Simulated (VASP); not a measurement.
# FeB2 (P6/mmm) in VASP: a series of runs

One crystal, FeB2, is run at these levels: r2SCAN; tasks: single point.

Everything below comes from runs of VASP 6.6.1. Logs are shortened: lines on timing, memory, paths and dates and some standing lists are left out, and cuts for length are marked.

## 1. The structure

Symmetry: P6/mmm, No. 191, hexagonal system. The conventional cell has a = 3.045 Å, b = 3.045 Å, c = 3.035 Å, α = 90.00°, β = 90.00°, γ = 120.00°. Fe (site symmetry 6/mmm) is surrounded by 12 B at 2.32 Å. B (site symmetry -6m2) is surrounded by 3 B at 1.76 Å.

## 2. Single point, r2SCAN, collinear spin, ferromagnetic start

INCAR

```
ADDGRID = False
ALGO = Normal
EDIFF = 1E-6
ENCUT = 460
ISIF = 2
ISMEAR = 0
ISPIN = 2
LASPH = True
LCHARG = False
LMAXMIX = 4
LMIXTAU = True
LORBIT = 11
LREAL = False
LWAVE = False
MAGMOM = 3 0 0
METAGGA = R2SCAN
NELM = 100
PREC = Accurate
SIGMA = 0.2
```

KPOINTS

```
k-points
0
Gamma
  4 4 4
```

POSCAR

```
FeB2
1.0
    3.0450000000      0.0000000000      0.0000000000
   -1.5225000000      2.6370473545      0.0000000000
    0.0000000000      0.0000000000      3.0350000000
Fe B
1 2
Direct
    0.0000000000      0.0000000000      0.0000000000
    0.6666666667      0.3333333333      0.5000000000
    0.3333333333      0.6666666667      0.5000000000
```

Potentials or basis: VASP PAW PBE potentials, release 64 (Fe, B).

Launch:

```
$ cat potpaw_PBE.64/Fe/POTCAR potpaw_PBE.64/B/POTCAR > POTCAR
$ mpirun -np 1 vasp_std > vasp.out
```

OUTCAR:

```text
EDIFF = 1E-6
   ENCUT = 460
   ISIF = 2
   ISMEAR = 0
   ISPIN = 2
   LASPH = True
   LORBIT = 11
   LREAL = False
   METAGGA = R2SCAN
   NELM = 100
   PREC = Accurate

 Found     12 irreducible k-points:

 Following reciprocal coordinates:
            Coordinates               Weight
  0.000000  0.000000  0.000000      1.000000
  0.250000 -0.000000  0.000000      6.000000
  0.500000 -0.000000  0.000000      3.000000
  0.250000  0.250000  0.000000      6.000000
  0.000000  0.000000  0.250000      2.000000
  0.250000 -0.000000  0.250000     12.000000
   k-points           NKPTS =     12   k-points in BZ     NKDIM =     12   number of bands    NBANDS=     13
   number of dos      NEDOS =    301   number of ions     NIONS =      3
   total plane-waves  NPLWV =  13824
   dimension x,y,z NGX =    24 NGY =   24 NGZ =   24
   dimension x,y,z NGXF=    48 NGYF=   48 NGZF=   48
   ions per type =               1   2
   NGX,Y,Z   is equivalent  to a cutoff of  13.10, 13.10, 13.15 a.u.
   NGXF,Y,Z  is equivalent  to a cutoff of  26.21, 26.21, 26.29 a.u.
 SYSTEM =  unknown system
   PREC   = accura    normal or accurate (medium, high low for compatibility)
   ISTART =      0    job   : 0-new  1-cont  2-samecut
   ICHARG =      2    charge: 1-file 2-atom 10-const
   ISPIN  =      2    spin polarized calculation?
   LNONCOLLINEAR =      F non collinear calculations
   LSORBIT =      F    spin-orbit coupling
   LASPH  =      T    aspherical Exc in radial PAW
   ENCUT  =  460.0 eV  33.81 Ry    5.81 a.u.   5.33  5.33  5.31*2*pi/ulx,y,z
   NELM   =    100;   NELMIN=  2; NELMDL= -5     # of ELM steps
   EDIFF  = 0.1E-05   stopping-criterion for ELM
   LREAL  =      F    real-space projection
   EDIFFG = 0.1E-04   stopping-criterion for IOM
   NSW    =      0    number of steps for IOM
   IBRION =     -1    ionic relax: 0-MD 1-quasi-New 2-CG
   NFREE  =      0    steps in history (QN), initial steepest desc. (CG)
   ISIF   =      2    stress and relaxation
   ISYM   =      2    0-nonsym 1-usesym 2-fastsym
   POTIM  = 0.5000    time-step for ionic-motion
   TEBEG  =    0.0;   TEEND  =   0.0 temperature during run
   PSTRESS=    0.0 pullay stress
   NELECT =      14.0000    total number of electrons
   NUPDOWN=      -1.0000    fix difference up-down
   EMIN   =  10.00;   EMAX   =-10.00  energy-range for DOS
   EFERMI =   0.00;   METHOD = LEGACY
   ISMEAR =     0;   SIGMA  =   0.20  broadening in eV -4-tet -1-fermi 0-gaus
   EFERMI_NEDOS =   21; number of points for ismear=-14 and -15
   IALGO  =     38    algorithm
   IMIX   =      4    mixing-type and parameters
     AMIX     =   0.40;   BMIX     =  1.00
     AMIX_MAG =   1.60;   BMIX_MAG =  1.00
  volume/ion in A,a.u.               =       8.12        54.82
  Fermi-wavevector in a.u.,A,eV,Ry     =   1.360910  2.571748 25.199039  1.852077
  Thomas-Fermi vector in A             =   2.487532
   LORBIT       =     11    0 simple, 1 ext, 2 COOP (PROOUT), +10 PAW based schemes
   METAGGA = R2SCAN    functional components
   LHFCALC =     F    Hartree Fock is set to
   AEXX    =    0.0000 exact exchange contribution
   IVDW    =     0    specifies the selected vdW correction
   LEPSILON=     F    determine dielectric tensor
   LRPA    =     F    only Hartree local field effects (RPA)
 spin polarized calculation
 Gauss-broadening in eV      SIGMA  =   0.20
[... 39 lines left out ...]
     12      14.4185      0.00000
     13      14.9122      0.00000
[... 66 lines left out ...]
  band No.  band energies     occupation
      1      -5.7312      1.00000
      2       0.9816      1.00000
      3       1.6868      1.00000
      4       2.5625      1.00000
      5       3.1439      1.00000
      6       4.0362      1.00000
      7       5.0481      1.00000
      8       6.7045      1.00000
      9       6.8632      1.00000
     10      13.2036      0.00000
     11      13.8964      0.00000
     12      17.3936      0.00000
     13      19.3979      0.00000

 [... further k-points ...]

 spin component 2

 k-point     1 :       0.0000    0.0000    0.0000
  band No.  band energies     occupation
      1      -7.7423      1.00000
      2       4.5345      1.00000
      3       4.5346      1.00000
      4       5.0641      1.00000
      5       5.6354      1.00000
      6       7.5598      0.84078
      7       7.5598      0.84078
      8      10.5163      0.00000
      9      10.5163      0.00000
     10      12.8064      0.00000
     11      12.8064      0.00000
     12      14.4989      0.00000
     13      16.0306      0.00000
[... 66 lines left out ...]
  band No.  band energies     occupation
      1      -5.7483      1.00000
      2       1.7562      1.00000
      3       2.1475      1.00000
      4       3.9808      1.00000
      5       5.8242      1.00000
      6       7.2953      0.99793
      7       8.4695      0.00000
      8       9.3943      0.00000
      9       9.4325      0.00000
     10      13.4740      0.00000
     11      14.5949      0.00000
     12      18.0108      0.00000
     13      19.6671      0.00000

 [... further k-points ...]

------------------------ aborting loop because EDIFF is reached ----------------------------------------

  FORCE on cell =-STRESS in cart. coord.  units (eV):
  Direction    XX          YY          ZZ          XY          YZ          ZX
  --------------------------------------------------------------------------------------
  -------------------------------------------------------------------------------------
  Total       -1.6771429     -1.6771429     -0.3570515      0.0000000     -0.0000000      0.0000000
  in kB     -110.2596820   -110.2596819    -23.4734810      0.0000000     -0.0000000      0.0000000
  external PRESSURE =     -81.3309483 kB  Pullay stress =       0.0000000 kB

 VOLUME and BASIS-vectors are now :
 -----------------------------------------------------------------------------
  energy-cutoff  :      460.00
  volume of cell :       24.37
      direct lattice vectors                 reciprocal lattice vectors
     3.045000000  0.000000000  0.000000000     0.328407225  0.189606000  0.000000000
    -1.522500000  2.637047354  0.000000000     0.000000000  0.379211999  0.000000000
     0.000000000  0.000000000  3.035000000     0.000000000  0.000000000  0.329489292

 POSITION                                       TOTAL-FORCE (eV/Angst)
 -----------------------------------------------------------------------------------
      0.00000      0.00000      0.00000        -0.000000      0.000000      0.000000
      1.52250      0.87902      1.51750        -0.000000      0.000000      0.000000
     -0.00000      1.75803      1.51750         0.000000      0.000000      0.000000
 -----------------------------------------------------------------------------------
    total drift:                               -0.000000      0.000000      0.000000

  FREE ENERGIE OF THE ION-ELECTRON SYSTEM (eV)
  ---------------------------------------------------
  free  energy   TOTEN  =       -29.0298913538 eV

  energy  without entropy=      -29.0128921843  energy(sigma->0) =      -29.02139177

 total charge

# of ion       s       p       d       tot
------------------------------------------
    1        0.347   0.527   6.309   7.183
    2        0.687   1.268   0.000   1.954
    3        0.687   1.268   0.000   1.954
--------------------------------------------------
tot          1.720   3.062   6.309  11.091

 magnetization (x)

# of ion       s       p       d       tot
------------------------------------------
    1        0.020   0.002   2.679   2.700
    2        0.026   0.054   0.000   0.080
    3        0.026   0.054   0.000   0.080
--------------------------------------------------
tot          0.073   0.110   2.679   2.861
```

stdout:

```text
POSCAR found type information on POSCAR FeB
 POSCAR found :  2 types and       3 ions
 scaLAPACK will be used
 -----------------------------------------------------------------------------
|                                                                             |
|                                                                             |
|     You enforced a specific xc type in the INCAR file but a different       |
|     I HOPE YOU KNOW WHAT YOU ARE DOING!                                     |
|                                                                             |
 -----------------------------------------------------------------------------

 LDA part: xc-table for (None), standard interpolation
 POSCAR, INCAR and KPOINTS ok, starting setup
 FFT: planning ... GRIDC
 FFT: planning ... GRID_SOFT
 FFT: planning ... GRID
 WAVECAR not read
 entering main loop
```

It took 36 s on 1 thread of Intel Xeon Platinum 8559C (Emerald Rapids), shared host; peak memory 0.15 GiB.

These settings aren't checked as converged: the numbers below hold their error.

Results:

| Quantity | Value |
| --- | --- |
| Free energy | -29.0299 eV |
| Pressure | -8.1 GPa |
| Band gap on the k mesh | none (metal or under the smearing width) |
| Net moment | 2.80 μB per cell |
| Site moments | Fe +2.70; B +0.08 μB |
| Valence electrons inside the program's atomic spheres | Fe 7.18; B 1.95 |

Caveat: the k mesh is coarse (spacing up to 0.60 Å⁻¹), so the values aren't converged; the PAW data sets were made with another functional, which shifts forces and pressure a little; a cell with one magnetic atom can't hold antiferromagnetic order, which such compounds often take.

(Continued in part 2 of 2.)
